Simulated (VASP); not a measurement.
# CsMgF3 (P4/mmm) in VASP: notebook

Runs on CsMgF3. Level: PBEsol. Tasks: single point.

All numbers are computed with VASP 6.6.1; they aren't measurements. Logs are shortened: lines on timing, memory, paths and dates and some standing lists are left out, and cuts for length are marked.

## (1) The cell of the first run

The structure is tetragonal, space group P4/mmm (No. 123). The conventional cell has a = 4.252 Å, b = 4.252 Å, c = 3.827 Å, α = 90.00°, β = 90.00°, γ = 90.00°. Cs (site symmetry 4/mmm) has 12 F at 2.86 to 3.01 Å and 8 Mg at 3.56 Å and 2 Cs at 3.83 Å within 3.9 Å. Mg (site symmetry 4/mmm) has 6 F at 1.91 to 2.13 Å within 2.5 Å. F (site symmetry mmm) has 2 Mg at 2.13 Å and 4 Cs at 2.86 Å and 8 F at 2.86 to 3.01 Å within 3.1 Å. Within 2.5 Å of F (site symmetry 4/mmm) lie 2 Mg at 1.91 Å.

## (2) Single point, PBEsol (strain -0.1000 x Voigt [0, 0, 1, 0, 0, 0])

File INCAR:

```
SYSTEM = CsMgF3
PREC = Accurate
ENCUT = 520
EDIFF = 1E-7
ISMEAR = 0
SIGMA = 0.05
LREAL = .FALSE.
LASPH = .TRUE.
NELM = 80
ALGO = Normal
ISIF = 2
LWAVE = .FALSE.
LCHARG = .FALSE.
GGA = PS
NBANDS = 24
```

File KPOINTS:

```
regular mesh
0
G
  6 6 6
  0 0 0
```

File POSCAR:

```
CsMgF3
1.0
    4.2523070000      0.0000000000      0.0000000000
    0.0000000000      4.2523070000      0.0000000000
    0.0000000000      0.0000000000      3.8270763000
Cs Mg F
1 1 3
Direct
    0.0000000000      0.0000000000      0.0000000000
    0.5000000000      0.5000000000      0.5000000000
    0.0000000000      0.5000000000      0.5000000000
    0.5000000000      0.0000000000      0.5000000000
    0.5000000000      0.5000000000      0.0000000000
```

Potentials or basis: VASP PAW PBE potentials, release 64 (Cs_sv, Mg, F).

Run with:

```sh
$ cat potpaw_PBE.64/Cs_sv/POTCAR potpaw_PBE.64/Mg/POTCAR potpaw_PBE.64/F/POTCAR > POTCAR
$ mpirun -np 1 vasp_std > vasp.out
```

OUTCAR:

```text
SYSTEM = CsMgF3
   PREC = Accurate
   ENCUT = 520
   EDIFF = 1E-7
   ISMEAR = 0
   LREAL = .FALSE.
   LASPH = .TRUE.
   NELM = 80
   ISIF = 2
   GGA = PS

 ion  position               nearest neighbor table
   1  0.000  0.000  0.000-
   2  0.500  0.500  0.500-   5 1.91   5 1.91   3 2.13   4 2.13   4 2.13   3 2.13
   3  0.000  0.500  0.500-   2 2.13   2 2.13
   4  0.500  0.000  0.500-   2 2.13   2 2.13
   5  0.500  0.500  0.000-   2 1.91   2 1.91

  LATTYP: Found a simple tetragonal cell.
 ALAT       =     4.2523070000
 C/A-ratio  =     0.9000000000

  Lattice vectors:

 A1 = (   4.2523070000,   0.0000000000,   0.0000000000)
 A2 = (   0.0000000000,   4.2523070000,   0.0000000000)
 A3 = (   0.0000000000,   0.0000000000,   3.8270763000)

Analysis of symmetry for initial positions (statically):
=====================================================================
 Subroutine PRICEL returns:
 Original cell was already a primitive cell.

 Routine SETGRP: Setting up the symmetry group for a
 simple tetragonal supercell.

 Subroutine GETGRP returns: Found 16 space group operations
 (whereof 16 operations were pure point group operations)
 out of a pool of 16 trial point group operations.

The static configuration has the point symmetry D_4h.

Analysis of symmetry for dynamics (positions and initial velocities):
=====================================================================
 Subroutine PRICEL returns:
 Original cell was already a primitive cell.

 Routine SETGRP: Setting up the symmetry group for a
 simple tetragonal supercell.

 Subroutine GETGRP returns: Found 16 space group operations
 (whereof 16 operations were pure point group operations)
 out of a pool of 16 trial point group operations.

The dynamic configuration has the point symmetry D_4h.

 Subroutine INISYM returns: Found 16 space group operations
 (whereof 16 operations are pure point group operations),
 and found     1 'primitive' translations

----------------------------------------------------------------------------------------

                                     Primitive cell

  volume of cell :      69.2016

  direct lattice vectors                    reciprocal lattice vectors
     4.252307000  0.000000000  0.000000000     0.235166464  0.000000000  0.000000000
     0.000000000  4.252307000  0.000000000     0.000000000  0.235166464  0.000000000
     0.000000000  0.000000000  3.827076300     0.000000000  0.000000000  0.261296071

  length of vectors
     4.252307000  4.252307000  3.827076300     0.235166464  0.235166464  0.261296071
[... 85 lines left out ...]
   ENCUT  =  520.0 eV  38.22 Ry    6.18 a.u.   7.91  7.91  7.12*2*pi/ulx,y,z
   NELM   =     80;   NELMIN=  2; NELMDL= -5     # of ELM steps
   EDIFF  = 0.1E-06   stopping-criterion for ELM
   LREAL  =      F    real-space projection
   EDIFFG = 0.1E-05   stopping-criterion for IOM
   NSW    =      0    number of steps for IOM
   IBRION =     -1    ionic relax: 0-MD 1-quasi-New 2-CG
   NFREE  =      0    steps in history (QN), initial steepest desc. (CG)
   ISIF   =      2    stress and relaxation
   ISYM   =      2    0-nonsym 1-usesym 2-fastsym
   POTIM  = 0.5000    time-step for ionic-motion
   TEBEG  =    0.0;   TEEND  =   0.0 temperature during run
   PSTRESS=    0.0 pullay stress
   NELECT =      32.0000    total number of electrons
   NUPDOWN=      -1.0000    fix difference up-down
   EMIN   =  10.00;   EMAX   =-10.00  energy-range for DOS
   EFERMI =   0.00;   METHOD = LEGACY
   ISMEAR =     0;   SIGMA  =   0.05  broadening in eV -4-tet -1-fermi 0-gaus
   EFERMI_NEDOS =   21; number of points for ismear=-14 and -15
   IALGO  =     38    algorithm
   IMIX   =      4    mixing-type and parameters
     AMIX     =   0.40;   BMIX     =  1.00
     AMIX_MAG =   1.60;   BMIX_MAG =  1.00
  volume/ion in A,a.u.               =      13.84        93.40
  Fermi-wavevector in a.u.,A,eV,Ry     =   1.265958  2.392314 21.805380  1.602650
  Thomas-Fermi vector in A             =   2.399184
   LORBIT       =      0    0 simple, 1 ext, 2 COOP (PROOUT), +10 PAW based schemes
   GGA     = PS    functional components
   LHFCALC =     F    Hartree Fock is set to
   AEXX    =    0.0000 exact exchange contribution
   IVDW    =     0    specifies the selected vdW correction
   LEPSILON=     F    determine dielectric tensor
   LRPA    =     F    only Hartree local field effects (RPA)
 non-spin polarized calculation
 Gauss-broadening in eV      SIGMA  =   0.05
  energy-cutoff  :      520.00
  volume of cell :       69.20
 maximum number of plane-waves:      1888
 NGX is ok and might be reduce to    32
   NGX = 15   NGY = 15   NGZ = 15

 number of electron      31.9999974 magnetization

 Free energy of the ion-electron system (eV)
  ---------------------------------------------------
  ext. energy  EPLUGINS =         0.00000000
  ---------------------------------------------------
  free energy    TOTEN  =       -24.42893440 eV

  energy without entropy =      -24.42893440  energy(sigma->0) =      -24.42893440

 E-fermi :  -0.0044     XC(G=0): -10.4400

 val. band max:       -0.2371592374   @ k =   0.5000   0.5000   0.5000
 cond. band min:       6.7069024877   @ k =   0.0000   0.0000   0.0000
 fundamental gap:      6.9440617252
 Fermi energy:        -0.0044404696

 k-point     1 :       0.0000    0.0000    0.0000
  band No.  band energies     occupation
      1     -21.0175      2.00000
      2     -20.1613      2.00000
      3     -19.9095      2.00000
      4     -16.9976      2.00000
      5      -5.1289      2.00000
      6      -5.1289      2.00000
[... 637 lines left out ...]
     23      13.4989      0.00000
     24      13.8189      0.00000

 [... further k-points ...]
[... 5 lines left out ...]
  --------------------------------------------------------------------------------------
  -------------------------------------------------------------------------------------
  Total        0.8723048      0.8723048      4.8766002      0.0000000     -0.0000000      0.0000000
  in kB       20.1958669     20.1958669    112.9045372      0.0000000     -0.0000000      0.0000000
  external PRESSURE =      51.0987570 kB  Pullay stress =       0.0000000 kB

 VOLUME and BASIS-vectors are now :
 -----------------------------------------------------------------------------
  energy-cutoff  :      520.00
  volume of cell :       69.20
      direct lattice vectors                 reciprocal lattice vectors
     4.252307000  0.000000000  0.000000000     0.235166464  0.000000000  0.000000000
     0.000000000  4.252307000  0.000000000     0.000000000  0.235166464  0.000000000
     0.000000000  0.000000000  3.827076300     0.000000000  0.000000000  0.261296071

 POSITION                                       TOTAL-FORCE (eV/Angst)
 -----------------------------------------------------------------------------------
      0.00000      0.00000      0.00000         0.000000      0.000000      0.000000
      2.12615      2.12615      1.91354         0.000000      0.000000      0.000000
      0.00000      2.12615      1.91354         0.000000      0.000000      0.000000
      2.12615      0.00000      1.91354         0.000000      0.000000      0.000000
      2.12615      2.12615      0.00000         0.000000      0.000000      0.000000
 -----------------------------------------------------------------------------------
    total drift:                                0.000000     -0.000000     -0.000000

  FREE ENERGIE OF THE ION-ELECTRON SYSTEM (eV)
  ---------------------------------------------------
  free  energy   TOTEN  =       -24.4289343985 eV

  energy  without entropy=      -24.4289343985  energy(sigma->0) =      -24.42893440
```

Run time: 18 s. Hardware: 1 thread of Intel Xeon 6975P-C (Granite Rapids), shared host; peak memory 0.21 GiB.

What came out:

```
Free energy            : -24.4289 eV
Pressure               : 5.1 GPa
Band gap on the k mesh : 6.94 eV (least direct gap 7.07 eV)
```

Caveat: the cell differs from its parent crystal (strain -0.1000 x Voigt [0, 0, 1, 0, 0, 0]); the stress differs along the axes, from 2 to 11 GPa; the PAW data sets were made with another functional, which shifts forces and pressure a little; spin-orbit coupling is left out, which moves the levels of the heavy elements. A k mesh can miss the band edges.

[end of part 1 of 3]
